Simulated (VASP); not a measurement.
# NaSbCO (Cm) in VASP: a series of runs

The runs below take NaSbCO through single point, with PBEsol.

All numbers are computed with VASP 6.6.1; they aren't measurements. Logs are shortened: lines on timing, memory, paths and dates and some standing lists are left out, and cuts for length are marked.

## (1) The cell of the first run

The structure is monoclinic, space group Cm (No. 8). Conventional cell: a = 9.553 Å, b = 10.311 Å, c = 6.537 Å, α = 90.00°, β = 132.93°, γ = 90.00°. Within 3.2 Å of Na (site symmetry m) lie 1 O at 2.38 Å and 1 Sb at 2.44 Å and 1 C at 3.16 Å. Within 1.7 Å of C (site symmetry m) lie 1 Sb at 1.30 Å and 1 O at 1.34 Å. Within 1.7 Å of Sb (site symmetry m) lie 1 C at 1.30 Å. O (site symmetry m) has 1 C at 1.34 Å within 1.8 Å.

## (2) Single point, PBEsol (N replaced by Sb, lengths x 1.108, strained)

INCAR

```
SYSTEM = NaSbCO
PREC = Accurate
ENCUT = 520
EDIFF = 1E-7
ISMEAR = 0
SIGMA = 0.02
LREAL = .FALSE.
LASPH = .TRUE.
NELM = 100
ALGO = Normal
ISIF = 2
LWAVE = .FALSE.
LCHARG = .FALSE.
GGA = PS
NBANDS = 19
```

KPOINTS

```
Automatic mesh
0
G
  4 4 6
  0 0 0
```

POSCAR

```
NaSbCO
1.0
    4.7763557055     -5.1556827124      0.0000000000
    4.7763557055      5.1556827124      0.0000000000
   -4.4521112898      0.0000000000      4.7868418347
Na C Sb O
1 1 1 1
Direct
    0.9510450000      0.9510450000      0.4297140000
    0.0104630000      0.0104630000      0.0091220000
    0.1253180000      0.1253180000      0.2799880000
    0.8931750000      0.8931750000      0.7311770000
```

Potentials or basis: VASP PAW PBE potentials, release 64 (Na_pv, C, Sb, O).

Command:

```sh
$ cat potpaw_PBE.64/Na_pv/POTCAR potpaw_PBE.64/C/POTCAR potpaw_PBE.64/Sb/POTCAR potpaw_PBE.64/O/POTCAR > POTCAR
$ mpirun -np 1 vasp_std > vasp.out
```

OUTCAR:

```text
SYSTEM = NaSbCO
   PREC = Accurate
   ENCUT = 520
   EDIFF = 1E-7
   ISMEAR = 0
   LREAL = .FALSE.
   LASPH = .TRUE.
   NELM = 100
   ISIF = 2
   GGA = PS

 ion  position               nearest neighbor table
   1  0.951  0.951  0.430-   3 2.44
   2  0.010  0.010  0.009-   3 1.30   4 1.34
   3  0.125  0.125  0.280-   2 1.30   1 2.44   4 2.64
   4  0.893  0.893  0.731-   2 1.34   3 2.64

 -----------------------------------------------------------------------------
|                                                                             |
|           W    W    AA    RRRRR   N    N  II  N    N   GGGG   !!!           |
|           W    W   A  A   R    R  NN   N  II  NN   N  G    G  !!!           |
|           W    W  A    A  R    R  N N  N  II  N N  N  G       !!!           |
|           W WW W  AAAAAA  RRRRR   N  N N  II  N  N N  G  GGG   !            |
|           WW  WW  A    A  R   R   N   NN  II  N   NN  G    G                |
|           W    W  A    A  R    R  N    N  II  N    N   GGGG   !!!           |
|                                                                             |
|     The distance between some ions is very small. Please check the          |
|     nearest-neighbor list in the OUTCAR file.                               |
|     I HOPE YOU KNOW WHAT YOU ARE DOING!                                     |
|                                                                             |
 -----------------------------------------------------------------------------

  LATTYP: Found a base centered monoclinic cell.
 ALAT       =     9.5527114110
 B/A-ratio  =     1.0794176628
 C/A-ratio  =     0.6843305951
 COS(beta)  =    -0.6810412181

  Lattice vectors:

 A1 = (   4.7763557055,  -5.1556827124,   0.0000000000)
 A2 = (   4.7763557055,   5.1556827124,   0.0000000000)
 A3 = (  -4.4521112898,   0.0000000000,   4.7868418347)

Analysis of symmetry for initial positions (statically):
=====================================================================
 Subroutine PRICEL returns:
 Original cell was already a primitive cell.

 Routine SETGRP: Setting up the symmetry group for a
 base centered monoclinic supercell.

 Subroutine GETGRP returns: Found  2 space group operations
 (whereof  2 operations were pure point group operations)
 out of a pool of  4 trial point group operations.

The static configuration has the point symmetry C_1h.

Analysis of symmetry for dynamics (positions and initial velocities):
=====================================================================
 Subroutine PRICEL returns:
 Original cell was already a primitive cell.

 Routine SETGRP: Setting up the symmetry group for a
 base centered monoclinic supercell.

 Subroutine GETGRP returns: Found  2 space group operations
 (whereof  2 operations were pure point group operations)
 out of a pool of  4 trial point group operations.
[... 110 lines left out ...]
   NFREE  =      0    steps in history (QN), initial steepest desc. (CG)
   ISIF   =      2    stress and relaxation
   ISYM   =      2    0-nonsym 1-usesym 2-fastsym
   POTIM  = 0.5000    time-step for ionic-motion
   TEBEG  =    0.0;   TEEND  =   0.0 temperature during run
   PSTRESS=    0.0 pullay stress
   NELECT =      22.0000    total number of electrons
   NUPDOWN=      -1.0000    fix difference up-down
   EMIN   =  10.00;   EMAX   =-10.00  energy-range for DOS
   EFERMI =   0.00;   METHOD = LEGACY
   ISMEAR =     0;   SIGMA  =   0.02  broadening in eV -4-tet -1-fermi 0-gaus
   EFERMI_NEDOS =   21; number of points for ismear=-14 and -15
   IALGO  =     38    algorithm
   IMIX   =      4    mixing-type and parameters
     AMIX     =   0.40;   BMIX     =  1.00
     AMIX_MAG =   1.60;   BMIX_MAG =  1.00
  volume/ion in A,a.u.               =      58.94       397.74
  Fermi-wavevector in a.u.,A,eV,Ry     =   0.742555  1.403225  7.502081  0.551387
  Thomas-Fermi vector in A             =   1.837461
   LORBIT       =      0    0 simple, 1 ext, 2 COOP (PROOUT), +10 PAW based schemes
   GGA     = PS    functional components
   LHFCALC =     F    Hartree Fock is set to
   AEXX    =    0.0000 exact exchange contribution
   IVDW    =     0    specifies the selected vdW correction
   LEPSILON=     F    determine dielectric tensor
   LRPA    =     F    only Hartree local field effects (RPA)
 non-spin polarized calculation
 Gauss-broadening in eV      SIGMA  =   0.02
  energy-cutoff  :      520.00
  volume of cell :      235.76
 maximum number of plane-waves:      6371
 NGX is ok and might be reduce to    54
   NGX = 27   NGY = 27   NGZ = 25

 number of electron      22.0000001 magnetization

 Free energy of the ion-electron system (eV)
  ---------------------------------------------------
  ext. energy  EPLUGINS =         0.00000000
  ---------------------------------------------------
  free energy    TOTEN  =        -3.46269775 eV

  energy without entropy =       -3.46269775  energy(sigma->0) =       -3.46269775

 E-fermi :  -2.5862     XC(G=0):  -4.0555

 val. band max:       -2.7458375200   @ k =   0.5000   0.5000  -0.0000
 cond. band min:       0.6508575213   @ k =   0.0000   0.0000   0.0000
 fundamental gap:      3.3966950413
 Fermi energy:        -2.5862353031

 k-point     1 :       0.0000    0.0000    0.0000
  band No.  band energies     occupation
      1     -26.3381      2.00000
      2     -26.3244      2.00000
      3     -26.3092      2.00000
      4     -21.3123      2.00000
      5     -14.5691      2.00000
      6      -8.1754      2.00000
[... 505 lines left out ...]
      6      -8.1082      2.00000
[... 11 lines left out ...]
     18       4.5736      0.00000
     19       4.8823      0.00000

 [... further k-points ...]
[... 5 lines left out ...]
  --------------------------------------------------------------------------------------
  -------------------------------------------------------------------------------------
  Total        5.2631238     -0.1211053     97.0501209      0.0000000      0.0000000     -9.4647754
  in kB       35.7678021     -0.8230225    659.5454748      0.0000000      0.0000000    -64.3219166
  external PRESSURE =     231.4967514 kB  Pullay stress =       0.0000000 kB

 VOLUME and BASIS-vectors are now :
 -----------------------------------------------------------------------------
  energy-cutoff  :      520.00
  volume of cell :      235.76
      direct lattice vectors                 reciprocal lattice vectors
     4.776355706 -5.155682712  0.000000000     0.104682321 -0.096980367  0.097362177
     4.776355706  5.155682712  0.000000000     0.104682321  0.096980367  0.097362177
    -4.452111290  0.000000000  4.786841835     0.000000000  0.000000000  0.208906004

 POSITION                                       TOTAL-FORCE (eV/Angst)
 -----------------------------------------------------------------------------------
      7.17192      0.00000      2.05697        -2.948189      0.000000      1.305270
      0.05934      0.00000      0.04367         7.036359      0.000000    -82.639591
     -0.04941      0.00000      1.34026        -4.351672      0.000000     77.936889
      5.27696      0.00000      3.50003         0.263501      0.000000      3.397431
 -----------------------------------------------------------------------------------
    total drift:                                0.001131     -0.000000      0.000027

  FREE ENERGIE OF THE ION-ELECTRON SYSTEM (eV)
  ---------------------------------------------------
  free  energy   TOTEN  =        -3.4626977451 eV

  energy  without entropy=       -3.4626977451  energy(sigma->0) =       -3.46269775
```

Run time: 2.2 min. Hardware: 1 thread of Intel Xeon 6975P-C (Granite Rapids), shared host; peak memory 0.47 GiB.

What came out:

```yaml
Free_energy: -3.4627 eV
Pressure: 23.1 GPa
Largest_force: 82.939 eV/Å
Band_gap_on_the_k_mesh: 3.40 eV (least direct gap 3.46 eV)
```

Forces on the atoms (eV/Å):
```
Na   -2.948   0.000   1.305
C     7.036   0.000 -82.640
Sb   -4.352   0.000  77.937
O     0.264   0.000   3.397
```

Levels at points of the mesh, in eV from the valence-band top:
| k point | band 9 | band 10 | band 11 | band 12 | band 13 | band 14 |
| --- | --- | --- | --- | --- | --- | --- |
| (0.00, 0.00, 0.00) | -1.54 | -0.32 | -0.06 | 3.40 | 4.46 | 4.58 |
| (0.50, 0.00, 0.00) | -1.55 | -0.32 | -0.04 | 3.57 | 4.27 | 4.73 |
| (0.50, 0.50, 0.00) | -1.55 | -0.36 | 0.00 | 3.54 | 4.15 | 4.71 |
| (0.00, 0.00, 0.50) | -1.64 | -0.13 | -0.01 | 3.81 | 4.25 | 4.47 |
| (0.50, 0.00, 0.50) | -1.62 | -0.17 | -0.06 | 3.70 | 4.25 | 4.62 |
| (0.50, 0.50, 0.50) | -1.60 | -0.14 | -0.13 | 3.44 | 4.30 | 5.00 |

Caveat: the cell differs from its parent crystal (N replaced by Sb, lengths x 1.108, strained); atoms lie so close that the PAW spheres overlap strongly, which falsifies energies and pressures; the stress differs along the axes, from -0 to 66 GPa; the PAW data sets were made with another functional, which shifts forces and pressure a little; spin-orbit coupling is left out, which moves the levels of the heavy elements.

## (3) Single point, PBEsol (N replaced by Sb, lengths x 1.108, strained)

INCAR

```
SYSTEM = NaSbCO
ALGO = Normal ; EDIFF = 1E-7
ENCUT = 520 ; GGA = PS
ISIF = 2 ; ISMEAR = 0
LASPH = .True. ; LCHARG = .False.
LREAL = .False. ; LWAVE = .False.
NBANDS = 19 ; NELM = 100
PREC = Accurate ; SIGMA = 0.1
```

KPOINTS

```
k-points
0
Gamma
  4 4 4
  0 0 0
```

POSCAR is that of step 2.

Potentials or basis: VASP PAW PBE potentials, release 64 (Na_pv, C, Sb, O).

Command:

```sh
$ cat potpaw_PBE.64/Na_pv/POTCAR potpaw_PBE.64/C/POTCAR potpaw_PBE.64/Sb/POTCAR potpaw_PBE.64/O/POTCAR > POTCAR
$ mpirun -np 1 vasp_std > vasp.out
```

OUTCAR:

```text
SYSTEM = NaSbCO
   EDIFF = 1E-7
   ENCUT = 520
   GGA = PS
   ISIF = 2
   ISMEAR = 0
   LASPH = .True.
   LREAL = .False.
   NELM = 100
   PREC = Accurate

 ion  position               nearest neighbor table
   1  0.951  0.951  0.430-   3 2.44
   2  0.010  0.010  0.009-   3 1.30   4 1.34
   3  0.125  0.125  0.280-   2 1.30   1 2.44   4 2.64
   4  0.893  0.893  0.731-   2 1.34   3 2.64

 -----------------------------------------------------------------------------
|                                                                             |
|           W    W    AA    RRRRR   N    N  II  N    N   GGGG   !!!           |
|           W    W   A  A   R    R  NN   N  II  NN   N  G    G  !!!           |
|           W    W  A    A  R    R  N N  N  II  N N  N  G       !!!           |
|           W WW W  AAAAAA  RRRRR   N  N N  II  N  N N  G  GGG   !            |
|           WW  WW  A    A  R   R   N   NN  II  N   NN  G    G                |
|           W    W  A    A  R    R  N    N  II  N    N   GGGG   !!!           |
|                                                                             |
|     The distance between some ions is very small. Please check the          |
|     nearest-neighbor list in the OUTCAR file.                               |
|     I HOPE YOU KNOW WHAT YOU ARE DOING!                                     |
[... 199 lines left out ...]

 k-point     1 :       0.0000    0.0000    0.0000
  band No.  band energies     occupation
      1     -26.3381      2.00000
      2     -26.3244      2.00000
      3     -26.3092      2.00000
      4     -21.3123      2.00000
      5     -14.5691      2.00000
      6      -8.1754      2.00000
[... 505 lines left out ...]
      6      -8.0913      2.00000
[... 11 lines left out ...]
     18       4.5380      0.00000
     19       4.8868      0.00000

------------------------ aborting loop because EDIFF is reached ----------------------------------------

  FORCE on cell =-STRESS in cart. coord.  units (eV):
  Direction    XX          YY          ZZ          XY          YZ          ZX
  --------------------------------------------------------------------------------------
  -------------------------------------------------------------------------------------
  Total        5.2631312     -0.1210408     97.0498577      0.0000000      0.0000000     -9.4647151
  in kB       35.7678520     -0.8225842    659.5436859      0.0000000      0.0000000    -64.3215065
  external PRESSURE =     231.4963179 kB  Pullay stress =       0.0000000 kB

 VOLUME and BASIS-vectors are now :
 -----------------------------------------------------------------------------
  energy-cutoff  :      520.00
  volume of cell :      235.76
      direct lattice vectors                 reciprocal lattice vectors
     4.776355706 -5.155682712  0.000000000     0.104682321 -0.096980367  0.097362177
     4.776355706  5.155682712  0.000000000     0.104682321  0.096980367  0.097362177
    -4.452111290  0.000000000  4.786841835     0.000000000  0.000000000  0.208906004

 POSITION                                       TOTAL-FORCE (eV/Angst)
 -----------------------------------------------------------------------------------
      7.17192      0.00000      2.05697        -2.948188      0.000000      1.305269
      0.05934      0.00000      0.04367         7.036366      0.000000    -82.639577
     -0.04941      0.00000      1.34026        -4.351670      0.000000     77.936853
      5.27696      0.00000      3.50003         0.263491      0.000000      3.397455
 -----------------------------------------------------------------------------------
    total drift:                                0.001131     -0.000000      0.000027

  FREE ENERGIE OF THE ION-ELECTRON SYSTEM (eV)
  ---------------------------------------------------
  free  energy   TOTEN  =        -3.4627154010 eV

  energy  without entropy=       -3.4627154010  energy(sigma->0) =       -3.46271540
```

Run time: 92 s. Hardware: 1 thread of Intel Xeon 6975P-C (Granite Rapids), shared host; peak memory 0.44 GiB.

Results:

| Item | Value |
| --- | --- |
| Free energy | -3.4627 eV |
| Pressure | 23.1 GPa |
| Largest force | 82.939 eV/Å |
| Band gap on the k mesh | 3.40 eV (least direct gap 3.46 eV) |

Forces on the atoms (eV/Å):
```
Na   -2.948   0.000   1.305
C     7.036   0.000 -82.640
Sb   -4.352   0.000  77.937
O     0.263   0.000   3.397
```

Caveat: the cell differs from its parent crystal (N replaced by Sb, lengths x 1.108, strained); atoms lie so close that the PAW spheres overlap strongly, which falsifies energies and pressures; the stress differs along the axes, from -0 to 66 GPa; the PAW data sets were made with another functional, which shifts forces and pressure a little; spin-orbit coupling is left out, which moves the levels of the heavy elements.
